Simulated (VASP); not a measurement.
# GaAs (P1) in VASP: single point with PBE

Aim: the single point of GaAs with PBE.

All numbers are computed with VASP 6.6.1; they aren't measurements. Logs are shortened: lines on timing, memory, paths and dates and some standing lists are left out, and cuts for length are marked.

## Step 1: The cell of the first run

The typed cell holds 54 atoms: a = 12.198 Å, b = 12.198 Å, c = 12.198 Å, α = 60.00°, β = 60.00°, γ = 60.00°.

## Step 2: Single point, PBE

Contents of INCAR:

```
SYSTEM = GaAs
  ALGO = Normal
  EDIFF = 1E-6
  ENCUT = 500
  GGA = PE
  GGA_COMPAT = .False.
  ISIF = 2
  ISMEAR = -1
  KPAR = 2
  LASPH = .True.
  LCHARG = .False.
  LREAL = Auto
  LWAVE = .False.
  NBANDS = 276
  NCORE = 2
  NELM = 120
  PREC = Accurate
  SIGMA = 0.1
```

Contents of KPOINTS:

```
k-points
0
Gamma
  2 2 2
  0 0 0
```

Contents of POSCAR:

```
GaAs
1.0
    0.0000000000      8.6252730000      8.6252730000
    8.6252730000      0.0000000000      8.6252730000
    8.6252730000      8.6252730000      0.0000000000
Ga As
27 27
Direct
    0.0003110000      0.0040990000     -0.0030540000
    0.0062300000      0.0005170000      0.3331930000
    0.0019280000     -0.0031930000      0.6654640000
   -0.0053350000      0.3325510000     -0.0005650000
   -0.0002610000      0.3341140000      0.3357960000
   -0.0016520000      0.3261300000      0.6620120000
    0.0010750000      0.6656420000      0.0015060000
   -0.0019420000      0.6646840000      0.3300990000
   -0.0061300000      0.6630800000      0.6635410000
    0.3324040000     -0.0017220000      0.0054300000
    0.3328240000     -0.0022000000      0.3354340000
    0.3393680000     -0.0078870000      0.6716680000
    0.3318050000      0.3387330000      0.0006870000
    0.3327540000      0.3304510000      0.3400830000
    0.3328530000      0.3345550000      0.6659960000
    0.3318640000      0.6654440000      0.0063630000
    0.3358780000      0.6647350000      0.3294820000
    0.3290830000      0.6650070000      0.6702990000
    0.6668820000      0.0027670000      0.0039410000
    0.6629460000      0.0021940000      0.3378330000
    0.6641070000     -0.0026360000      0.6653520000
    0.6678150000      0.3334940000     -0.0037790000
    0.6642610000      0.3317490000      0.3314690000
    0.6656730000      0.3363660000      0.6667740000
    0.6658100000      0.6688300000      0.0008030000
    0.6661790000      0.6652270000      0.3320420000
    0.6678960000      0.6650930000      0.6642030000
    0.0865880000      0.0824840000      0.0824760000
    0.0857260000      0.0870290000      0.4165660000
    0.0818970000      0.0789640000      0.7450530000
    0.0822830000      0.4168930000      0.0789540000
    0.0805580000      0.4153550000      0.4100580000
    0.0869450000      0.4094470000      0.7526190000
    0.0850630000      0.7534280000      0.0825780000
    0.0831860000      0.7474230000      0.4201710000
    0.0764700000      0.7562380000      0.7421020000
    0.4101560000      0.0868480000      0.0809350000
    0.4129360000      0.0830750000      0.4178260000
    0.4197760000      0.0817480000      0.7510000000
    0.4159600000      0.4159190000      0.0826780000
    0.4104000000      0.4048430000      0.4162640000
    0.4161810000      0.4177570000      0.7531760000
    0.4184050000      0.7467680000      0.0909540000
    0.4176450000      0.7472710000      0.4131990000
    0.4152450000      0.7452470000      0.7521930000
    0.7494470000      0.0828580000      0.0831840000
    0.7505700000      0.0825550000      0.4158140000
    0.7472390000      0.0818990000      0.7448280000
    0.7424630000      0.4166410000      0.0869530000
    0.7521420000      0.4136630000      0.4198990000
    0.7492410000      0.4118190000      0.7477470000
    0.7477150000      0.7513440000      0.0865710000
    0.7526580000      0.7517650000      0.4136180000
    0.7540650000      0.7526930000      0.7476230000
```

Potentials or basis: VASP PAW PBE potentials, release 64 (Ga_d, As).

On the command line:

```console
$ cat potpaw_PBE.64/Ga_d/POTCAR potpaw_PBE.64/As/POTCAR > POTCAR
$ mpirun -np 4 vasp_std > vasp.out
```

OUTCAR:

```text
SYSTEM = GaAs
   EDIFF = 1E-6
   ENCUT = 500
   GGA = PE
   ISIF = 2
   ISMEAR = -1
   LASPH = .True.
   LREAL = Auto
   NELM = 120
   PREC = Accurate

 ion  position               nearest neighbor table
   1  0.000  0.004  0.997-  28 2.49  34 2.50  46 2.50  30 2.51
   2  0.006  0.001  0.333-  29 2.48  28 2.50  35 2.52  47 2.55
   3  0.002  0.997  0.665-  36 2.40  30 2.41  29 2.48  48 2.54
   4  0.995  0.333  0.999-  33 2.46  28 2.49  31 2.51  49 2.51
   5  1.000  0.334  0.336-  32 2.35  29 2.46  50 2.47  31 2.56
   6  0.998  0.326  0.662-  30 2.46  51 2.48  32 2.51  33 2.62
[... 46 lines left out ...]
  53  0.753  0.752  0.414-   8 2.45  20 2.50  27 2.50  26 2.54
  54  0.754  0.753  0.748-   9 2.39  21 2.44  25 2.52  27 2.56

  LATTYP: Found a face centered cubic cell.
 ALAT       =    17.2505460000

  Lattice vectors:

 A1 = (   0.0000000000,   8.6252730000,   8.6252730000)
 A2 = (   8.6252730000,   0.0000000000,   8.6252730000)
 A3 = (   8.6252730000,   8.6252730000,   0.0000000000)

Analysis of symmetry for initial positions (statically):
=====================================================================
 Subroutine PRICEL returns:
 Original cell was already a primitive cell.

 Routine SETGRP: Setting up the symmetry group for a
 face centered cubic supercell.

 Subroutine GETGRP returns: Found  1 space group operations
 (whereof  1 operations were pure point group operations)
 out of a pool of 48 trial point group operations.

The static configuration has the point symmetry C_1 .

Analysis of symmetry for dynamics (positions and initial velocities):
=====================================================================
 Subroutine PRICEL returns:
 Original cell was already a primitive cell.

 Routine SETGRP: Setting up the symmetry group for a
 face centered cubic supercell.

 Subroutine GETGRP returns: Found  1 space group operations
 (whereof  1 operations were pure point group operations)
 out of a pool of 48 trial point group operations.

The dynamic configuration has the point symmetry C_1 .

 Subroutine INISYM returns: Found  1 space group operations
 (whereof  1 operations are pure point group operations),
 and found     1 'primitive' translations

----------------------------------------------------------------------------------------

                                     Primitive cell

  volume of cell :    1283.3601

  direct lattice vectors                    reciprocal lattice vectors
     0.000000000  8.625273000  8.625273000    -0.057969180  0.057969180  0.057969180
     8.625273000  0.000000000  8.625273000     0.057969180 -0.057969180  0.057969180
     8.625273000  8.625273000  0.000000000     0.057969180  0.057969180 -0.057969180

  length of vectors
    12.197978056 12.197978056 12.197978056     0.100405564  0.100405564  0.100405564

  position of ions in fractional coordinates (direct lattice)
     0.000311000  0.004099000  0.996946000
     0.006230000  0.000517000  0.333193000
     0.001928000  0.996807000  0.665464000
     0.994665000  0.332551000  0.999435000
     0.999739000  0.334114000  0.335796000
     0.998348000  0.326130000  0.662012000
[... 46 lines left out ...]
     0.752658000  0.751765000  0.413618000
     0.754065000  0.752693000  0.747623000

  ion indices of the primitive-cell ions
   primitive index   ion index
                 1           1
                 2           2
                 3           3
                 4           4
                 5           5
                 6           6
[... 46 lines left out ...]
                53          53
                54          54

----------------------------------------------------------------------------------------

 KPOINTS: k-points

Automatic generation of k-mesh.
 Grid dimensions read from file:
 generate k-points for:    2    2    2

 Generating k-lattice:

  Cartesian coordinates                     Fractional coordinates (reciprocal lattice)
    -0.028984590  0.028984590  0.028984590     0.500000000  0.000000000  0.000000000
     0.028984590 -0.028984590  0.028984590     0.000000000  0.500000000  0.000000000
     0.028984590  0.028984590 -0.028984590     0.000000000  0.000000000  0.500000000

  Length of vectors
     0.050202782  0.050202782  0.050202782

  Shift w.r.t. Gamma in fractional coordinates (k-lattice)
     0.000000000  0.000000000  0.000000000

 Subroutine IBZKPT returns following result:
 ===========================================

 Found      8 irreducible k-points:

 Following reciprocal coordinates:
            Coordinates               Weight
  0.000000  0.000000  0.000000      1.000000
  0.500000  0.000000  0.000000      1.000000
  0.000000  0.500000  0.000000      1.000000
  0.000000  0.000000  0.500000      1.000000
  0.500000  0.500000  0.500000      1.000000
  0.500000  0.500000  0.000000      1.000000
  0.000000  0.500000  0.500000      1.000000
  0.500000  0.000000  0.500000      1.000000
   k-points           NKPTS =      8   k-points in BZ     NKDIM =      8   number of bands    NBANDS=    276
   number of dos      NEDOS =    301   number of ions     NIONS =     54
   total plane-waves  NPLWV = 729000
   dimension x,y,z NGX =    90 NGY =   90 NGZ =   90
   dimension x,y,z NGXF=   180 NGYF=  180 NGZF=  180
   ions per type =              27  27
   NGX,Y,Z   is equivalent  to a cutoff of  12.27, 12.27, 12.27 a.u.
   NGXF,Y,Z  is equivalent  to a cutoff of  24.53, 24.53, 24.53 a.u.
 SYSTEM =  GaAs
   PREC   = accura    normal or accurate (medium, high low for compatibility)
   ISTART =      0    job   : 0-new  1-cont  2-samecut
   ICHARG =      2    charge: 1-file 2-atom 10-const
   ISPIN  =      1    spin polarized calculation?
   LNONCOLLINEAR =      F non collinear calculations
   LSORBIT =      F    spin-orbit coupling
   LASPH  =      T    aspherical Exc in radial PAW
   ENCUT  =  500.0 eV  36.75 Ry    6.06 a.u.  22.24 22.24 22.24*2*pi/ulx,y,z
   NELM   =    120;   NELMIN=  2; NELMDL= -5     # of ELM steps
   EDIFF  = 0.1E-05   stopping-criterion for ELM
   LREAL  =      T    real-space projection
   EDIFFG = 0.1E-04   stopping-criterion for IOM
   NSW    =      0    number of steps for IOM
   IBRION =     -1    ionic relax: 0-MD 1-quasi-New 2-CG
   NFREE  =      0    steps in history (QN), initial steepest desc. (CG)
   ISIF   =      2    stress and relaxation
   ISYM   =      2    0-nonsym 1-usesym 2-fastsym
   POTIM  = 0.5000    time-step for ionic-motion
   TEBEG  =    0.0;   TEEND  =   0.0 temperature during run
   PSTRESS=    0.0 pullay stress
   NELECT =     486.0000    total number of electrons
   NUPDOWN=      -1.0000    fix difference up-down
   EMIN   =  10.00;   EMAX   =-10.00  energy-range for DOS
   EFERMI =   0.00;   METHOD = LEGACY
   ISMEAR =    -1;   SIGMA  =   0.10  broadening in eV -4-tet -1-fermi 0-gaus
   EFERMI_NEDOS =   21; number of points for ismear=-14 and -15
   IALGO  =     38    algorithm
   IMIX   =      4    mixing-type and parameters
     AMIX     =   0.40;   BMIX     =  1.00
     AMIX_MAG =   1.60;   BMIX_MAG =  1.00
  volume/ion in A,a.u.               =      23.77       160.38
  Fermi-wavevector in a.u.,A,eV,Ry     =   1.184415  2.238221 19.086797  1.402840
  Thomas-Fermi vector in A             =   2.320630
   LORBIT       =      0    0 simple, 1 ext, 2 COOP (PROOUT), +10 PAW based schemes
   GGA     = PE    functional components
   LHFCALC =     F    Hartree Fock is set to
   AEXX    =    0.0000 exact exchange contribution
   IVDW    =     0    specifies the selected vdW correction
   LEPSILON=     F    determine dielectric tensor
   LRPA    =     F    only Hartree local field effects (RPA)
 non-spin polarized calculation
  energy-cutoff  :      500.00
  volume of cell :     1283.36
 maximum number of plane-waves:     32660
 NGX is ok and might be reduce to    90
   NGX = 45   NGY = 45   NGZ = 45

 number of electron     486.0000026 magnetization

 Free energy of the ion-electron system (eV)
  ---------------------------------------------------
  ext. energy  EPLUGINS =         0.00000000
  ---------------------------------------------------
  free energy    TOTEN  =      -221.74946402 eV

  energy without entropy =     -221.67911164  energy(sigma->0) =     -221.71428783

 E-fermi :   3.6599     XC(G=0):  -9.3576

 val. band max:        3.6143821984   @ k =   0.0000   0.0000   0.0000
 cond. band min:       4.3022629052   @ k =   0.0000   0.0000   0.5000
 fundamental gap:      0.6878807068
 Fermi energy:         3.6599131257

 k-point     1 :       0.0000    0.0000    0.0000
  band No.  band energies     occupation
      1     -11.4961      2.00000
      2     -11.4193      2.00000
      3     -11.4043      2.00000
      4     -11.4030      2.00000
      5     -11.3858      2.00000
      6     -11.3747      2.00000
[... 2053 lines left out ...]
    254       5.8000      0.00000
    255       5.8144      0.00000
 [bands above 255 left out]

------------------------ aborting loop because EDIFF is reached ----------------------------------------

  FORCE on cell =-STRESS in cart. coord.  units (eV):
  Direction    XX          YY          ZZ          XY          YZ          ZX
  --------------------------------------------------------------------------------------
  -------------------------------------------------------------------------------------
  Total        2.8272845      2.4400857      2.9039883      1.5684847      2.5338734      2.2169585
  in kB        3.5296492      3.0462610      3.6254081      1.9581336      3.1633478      2.7677038
  external PRESSURE =       3.4004394 kB  Pullay stress =       0.0000000 kB

 VOLUME and BASIS-vectors are now :
 -----------------------------------------------------------------------------
  energy-cutoff  :      500.00
  volume of cell :     1283.36
      direct lattice vectors                 reciprocal lattice vectors
     0.000000000  8.625273000  8.625273000    -0.057969180  0.057969180  0.057969180
     8.625273000  0.000000000  8.625273000     0.057969180 -0.057969180  0.057969180
     8.625273000  8.625273000  0.000000000     0.057969180  0.057969180 -0.057969180

 POSITION                                       TOTAL-FORCE (eV/Angst)
 -----------------------------------------------------------------------------------
      8.63429      8.60161      0.03804        -0.102049     -0.063151     -0.071836
      2.87834      2.92762      0.05819         0.023923     -0.125974     -0.344390
     14.33754      5.75644      8.61436         0.184753     -0.750381     -0.236572
     11.48874     17.19966     11.44760         0.180758      0.194212      0.036895
      5.77816     11.51935     11.50485        -0.792951     -0.772081     -0.179191
      8.52299     14.32106     11.42398         0.289651      0.231939      0.434189
[... 46 lines left out ...]
     10.05175     10.05945     12.97606         0.086529     -0.292367     -0.443012
     12.94064     12.95247     12.99620         0.005499     -0.349872     -1.117165
 -----------------------------------------------------------------------------------
    total drift:                               -0.012029      0.002710      0.004309

  FREE ENERGIE OF THE ION-ELECTRON SYSTEM (eV)
  ---------------------------------------------------
  free  energy   TOTEN  =      -221.7494640183 eV

  energy  without entropy=     -221.6791116377  energy(sigma->0) =     -221.71428783
```

Run time: 35 min. Hardware: 4 MPI ranks of Intel Xeon Platinum 8488C (Sapphire Rapids), shared host; peak memory 1.3 GiB.

What came out:

```yaml
Free_energy: -221.7495 eV
Pressure: 0.3 GPa
Largest_force: 2.550 eV/Å
Band_gap_on_the_k_mesh: 0.08 eV
```

Forces in eV/Å, atoms in the order of the input:
```
Ga  -0.102 -0.063 -0.072
Ga   0.024 -0.126 -0.344
Ga   0.185 -0.750 -0.237
Ga   0.181  0.194  0.037
Ga  -0.793 -0.772 -0.179
Ga   0.290  0.232  0.434
Ga  -0.077 -0.392  0.222
Ga   0.258  0.356  0.392
Ga  -0.105  0.881  0.338
Ga  -0.516 -0.217  0.066
Ga  -0.334 -0.210  0.176
Ga   0.122 -0.519 -0.018
Ga  -0.257 -0.147 -0.497
Ga  -1.205 -1.437 -0.903
Ga  -0.099  0.321  0.056
Ga  -0.210 -0.006  0.235
Ga   0.341  0.502 -0.890
Ga  -0.085 -0.514  0.105
Ga  -0.527 -0.804 -0.349
Ga  -0.317 -0.220  0.027
Ga   0.027 -0.013  0.413
Ga   0.031 -0.052 -0.280
Ga   0.407  0.386 -0.189
Ga  -0.526 -0.125 -0.678
Ga  -0.155  0.153  0.170
Ga   0.174  0.324  0.015
Ga   0.138  0.138  0.051
As   0.164 -0.233 -0.244
As  -0.144 -0.062 -0.282
As   0.285  0.792  0.416
As   0.299  0.196 -0.199
As   0.660  0.826  0.601
As  -0.086 -0.913 -0.293
As  -0.125 -0.258 -0.209
As  -0.549 -0.491  0.192
As  -0.292  0.900 -0.583
As   0.352  0.801  0.499
As  -0.025  0.412 -0.082
As   0.277 -0.149 -0.417
As   0.385  0.495  0.072
As   1.493  1.087  1.758
As  -0.363 -0.297 -0.061
As  -0.507 -0.860  0.327
As   0.372  0.354 -0.185
As   0.101  0.342  0.118
As   0.445  0.368  0.257
As  -0.061  0.224  0.250
As   0.515  0.509  0.249
As  -0.309 -0.120  0.538
As  -0.122 -0.681 -0.160
As   0.545  0.312  0.615
As  -0.274 -0.037  0.280
As   0.087 -0.292 -0.443
As   0.005 -0.350 -1.117
```

Stress tensor (GPa, compression positive):
```
0.35 0.20 0.28
0.20 0.30 0.32
0.28 0.32 0.36
```

Caveat: the smearing spreads over this small gap; semilocal functionals underestimate gaps, and a narrow one can read as zero; forces of over 1 eV/Å act on the atoms, so gaps and moduli don't describe the material at rest.

The gap in the log of VASP goes by the Fermi energy; the results here count the filled bands.